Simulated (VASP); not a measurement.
# YTl (Pm-3m) in VASP: notebook, part 2 of 2

VASP 6.6.1. Earlier steps stand in the parts before.

## Step 3: Single point, PBEsol

This run uses another cell than the first one, of 26.39 Å³/atom, 1.026 times its volume.

Input file INCAR:

```
SYSTEM = YTl
PREC     = Accurate       ! precision mode
ENCUT    = 520            ! plane-wave cutoff, eV
EDIFF    = 1E-6           ! SCF threshold, eV
ISMEAR   = 1              ! smearing method
SIGMA    = 0.1            ! smearing width, eV
LREAL    = .FALSE.        ! projectors in reciprocal space
LASPH    = .TRUE.         ! aspherical terms in the spheres
NELM     = 60             ! most SCF steps
ALGO     = Normal         ! electronic algorithm
ISIF     = 2              ! what is computed and relaxed
LWAVE    = .FALSE.        ! write WAVECAR
LCHARG   = .TRUE.         ! write CHGCAR
GGA      = PS             ! functional
LELF     = .TRUE.         ! ELF
LVHAR    = .TRUE.       
NBANDS   = 19             ! bands
```

Input file KPOINTS:

```
Automatic mesh
0
G
  8 8 8
  0 0 0
```

Input file POSCAR:

```
YTl
1.0
    3.7510000000      0.0000000000      0.0000000000
    0.0000000000      3.7510000000      0.0000000000
    0.0000000000      0.0000000000      3.7510000000
Y Tl
1 1
Direct
    0.5000000000      0.5000000000      0.5000000000
    0.0000000000      0.0000000000      0.0000000000
```

Potentials or basis: VASP PAW PBE potentials, release 64 (Y_sv, Tl_d).

Launch:

```bash
cat potpaw_PBE.64/Y_sv/POTCAR potpaw_PBE.64/Tl_d/POTCAR > POTCAR
mpirun -np 1 vasp_std > vasp.out
```

It took 13 s on 1 thread of Intel Xeon 6975P-C (Granite Rapids), shared host; peak memory 0.19 GiB.

It converged, with:

```
Free energy            : -10.3836 eV
Pressure               : -0.9 GPa
Band gap on the k mesh : none (metal or under the smearing width)
```

Levels at points of the mesh, in eV from the Fermi level:
| k point | band 8 | band 9 | band 10 | band 11 | band 12 | band 13 | band 14 | band 15 | band 16 | band 17 |
| --- | --- | --- | --- | --- | --- | --- | --- | --- | --- | --- |
| (0.00, 0.00, 0.00) | -11.44 | -11.44 | -9.05 | -0.12 | -0.12 | 3.10 | 3.10 | 3.10 | 3.54 | 3.54 |
| (0.50, 0.00, 0.00) | -11.42 | -11.41 | -6.89 | -4.16 | 0.02 | 0.62 | 0.62 | 3.43 | 4.52 | 7.12 |
| (0.50, 0.50, 0.00) | -11.55 | -11.21 | -6.38 | -1.45 | -1.45 | -0.09 | 2.40 | 2.40 | 4.21 | 4.63 |
| (0.50, 0.50, 0.50) | -11.21 | -11.21 | -4.34 | -2.52 | -2.52 | -2.52 | 4.28 | 4.28 | 4.28 | 4.76 |

Caveat: the PAW data sets were made with another functional, which shifts forces and pressure a little.

## Step 4: Single point, PBEsol

This run uses another cell than the first one, of 27.05 Å³/atom, 1.051 times its volume.

Input file INCAR:

```
PREC = Accurate
ENCUT = 520
EDIFF = 1E-6
ISMEAR = 1
SIGMA = 0.1
LREAL = F
LASPH = T
NELM = 60
ALGO = Normal
ISIF = 2
LWAVE = F
LCHARG = F
GGA = PS
NBANDS = 19
```

Input file KPOINTS:

```
regular mesh
0
Gamma
  8 8 8
```

Input file POSCAR:

```
YTl
1.0
    3.7820014059      0.0000000000      0.0000000000
    0.0000000000      3.7820014059      0.0000000000
    0.0000000000      0.0000000000      3.7820014059
Y Tl
1 1
Direct
    0.5000000000      0.5000000000      0.5000000000
    0.0000000000      0.0000000000      0.0000000000
```

Launch:

```bash
cat potpaw_PBE.64/Y_sv/POTCAR potpaw_PBE.64/Tl_d/POTCAR > POTCAR
mpirun -np 1 vasp_std > vasp.out
```

Wall time 11 s (1 thread of Intel Xeon 6975P-C (Granite Rapids), shared host); peak memory 0.18 GiB.

The run converged. Its results:

| Property | Result |
| --- | --- |
| Free energy | -10.3705 eV |
| Pressure | -2.4 GPa |
| Band gap on the k mesh | none (metal or under the smearing width) |

Levels at points of the mesh, in eV from the Fermi level:
```tsv
k point	band 8	band 9	band 10	band 11	band 12	band 13	band 14	band 15	band 16	band 17
(0.00, 0.00, 0.00)	-11.43	-11.43	-8.95	-0.12	-0.12	3.01	3.01	3.01	3.43	3.43
(0.50, 0.00, 0.00)	-11.41	-11.39	-6.87	-4.10	0.03	0.60	0.60	3.33	4.38	6.90
(0.50, 0.50, 0.00)	-11.52	-11.21	-6.34	-1.46	-1.46	-0.13	2.32	2.32	4.03	4.49
(0.50, 0.50, 0.50)	-11.20	-11.20	-4.39	-2.45	-2.45	-2.45	4.12	4.12	4.12	4.61
```

Caveat: the PAW data sets were made with another functional, which shifts forces and pressure a little. Spin-orbit coupling is left out, which matters for the levels of Tl.

## Step 5: Single point, PBEsol

This run uses another cell than the first one, of 27.71 Å³/atom, 1.077 times its volume.

Input file INCAR:

```
SYSTEM = YTl
PREC = Accurate
ENCUT = 520
EDIFF = 1E-6
ISMEAR = 1
SIGMA = 0.1
LREAL = .False.
LASPH = .True.
NELM = 80
ALGO = Normal
ISIF = 2
LWAVE = .False.
LCHARG = .False.
GGA = PS
NBANDS = 19
```

Input file KPOINTS:

```
regular mesh
0
Gamma
  8 8 8
  0 0 0
```

Input file POSCAR:

```
YTl
1.0
    3.8125027344      0.0000000000      0.0000000000
    0.0000000000      3.8125027344      0.0000000000
    0.0000000000      0.0000000000      3.8125027344
Y Tl
1 1
Direct
    0.5000000000      0.5000000000      0.5000000000
    0.0000000000      0.0000000000      0.0000000000
```

Potentials or basis: VASP PAW PBE potentials, release 64 (Y_sv, Tl_d).

Launch:

```bash
cat potpaw_PBE.64/Y_sv/POTCAR potpaw_PBE.64/Tl_d/POTCAR > POTCAR
mpirun -np 1 vasp_std > vasp.out
```

OUTCAR:

```text
SYSTEM = YTl
   PREC = Accurate
   ENCUT = 520
   EDIFF = 1E-6
   ISMEAR = 1
   LREAL = .False.
   LASPH = .True.
   NELM = 80
   ISIF = 2
   GGA = PS

 ion  position               nearest neighbor table
   1  0.500  0.500  0.500-   2 3.30   2 3.30   2 3.30   2 3.30   2 3.30   2 3.30   2 3.30   2 3.30

   2  0.000  0.000  0.000-   1 3.30   1 3.30   1 3.30   1 3.30   1 3.30   1 3.30   1 3.30   1 3.30

  LATTYP: Found a simple cubic cell.
 ALAT       =     3.8125027344

  Lattice vectors:

 A1 = (   3.8125027344,   0.0000000000,   0.0000000000)
 A2 = (   0.0000000000,   3.8125027344,   0.0000000000)
 A3 = (   0.0000000000,   0.0000000000,   3.8125027344)

Analysis of symmetry for initial positions (statically):
=====================================================================
 Subroutine PRICEL returns:
 Original cell was already a primitive cell.

 Routine SETGRP: Setting up the symmetry group for a
 simple cubic supercell.

 Subroutine GETGRP returns: Found 48 space group operations
[... 9 lines left out ...]

 Routine SETGRP: Setting up the symmetry group for a
 simple cubic supercell.

[... 149 lines left out ...]
  free energy    TOTEN  =       -10.34631918 eV

  energy without entropy =      -10.34487437  energy(sigma->0) =      -10.34583757

 E-fermi :   5.5876     XC(G=0): -10.3965

 val. band max:        5.5812838632   @ k =   0.3750   0.1250   0.0000
 cond. band min:       5.5977037014   @ k =   0.3750   0.0000   0.0000
 fundamental gap:      0.0164198383
 Fermi energy:         5.5875806354

 k-point     1 :       0.0000    0.0000    0.0000
  band No.  band energies     occupation
      1     -37.5266      2.00000
      2     -17.4585      2.00000
      3     -17.4585      2.00000
      4     -17.4585      2.00000
      5      -6.0309      2.00000
      6      -6.0309      2.00000
[... 505 lines left out ...]
      6      -5.9166      2.00000
[... 11 lines left out ...]
     18      11.1615      0.00000
     19      12.3263      0.00000

 [... further k-points ...]

------------------------ aborting loop because EDIFF is reached ----------------------------------------

  FORCE on cell =-STRESS in cart. coord.  units (eV):
  Direction    XX          YY          ZZ          XY          YZ          ZX
  --------------------------------------------------------------------------------------
  -------------------------------------------------------------------------------------
  Total       -1.2458708     -1.2458708     -1.2458708      0.0000000     -0.0000000     -0.0000000
  in kB      -36.0207776    -36.0207776    -36.0207776      0.0000000     -0.0000000     -0.0000000
  external PRESSURE =     -36.0207776 kB  Pullay stress =       0.0000000 kB

 VOLUME and BASIS-vectors are now :
 -----------------------------------------------------------------------------
  energy-cutoff  :      520.00
  volume of cell :       55.42
      direct lattice vectors                 reciprocal lattice vectors
     3.812502734  0.000000000  0.000000000     0.262294894  0.000000000  0.000000000
     0.000000000  3.812502734  0.000000000     0.000000000  0.262294894  0.000000000
     0.000000000  0.000000000  3.812502734     0.000000000  0.000000000  0.262294894

 POSITION                                       TOTAL-FORCE (eV/Angst)
 -----------------------------------------------------------------------------------
      1.90625      1.90625      1.90625         0.000000      0.000000      0.000000
      0.00000      0.00000      0.00000         0.000000      0.000000      0.000000
 -----------------------------------------------------------------------------------
    total drift:                               -0.000000      0.000000      0.000000

  FREE ENERGIE OF THE ION-ELECTRON SYSTEM (eV)
  ---------------------------------------------------
  free  energy   TOTEN  =       -10.3463191765 eV

  energy  without entropy=      -10.3448743685  energy(sigma->0) =      -10.34583757
```

Wall time 12 s (1 thread of Intel Xeon 6975P-C (Granite Rapids), shared host); peak memory 0.19 GiB.

What came out:

- Free energy: -10.3463 eV
- Pressure: -3.6 GPa
- Band gap on the k mesh: none (metal or under the smearing width)

Caveat: the PAW data sets were made with another functional, which shifts forces and pressure a little. The run has no spin-orbit coupling, so splittings on Tl are missing.

## Step 6: The runs side by side

| cell | gap on the mesh (eV) | pressure (GPa) |
| --- | --- | --- |
| Pm-3m, 25.73 Å³/atom | none | 0.7 |
| Pm-3m, 26.39 Å³/atom | none | -0.9 |
| Pm-3m, 27.05 Å³/atom | none | -2.4 |
| Pm-3m, 27.71 Å³/atom | none | -3.6 |

Alike in all rows: task single point; level PBEsol; potentials or basis VASP PAW PBE potentials, release 64 (Y_sv, Tl_d); no spin polarisation; k mesh 8 × 8 × 8; cutoff (eV) 520; smearing methfessel-paxton 0.1 eV.

Every run on the cell as given and a fine mesh finds a metal.

Caveats: the PAW data sets were made with another functional, which shifts forces and pressure a little.

Total energies depend on the potentials used, so only differences within one code and one set of settings carry meaning.
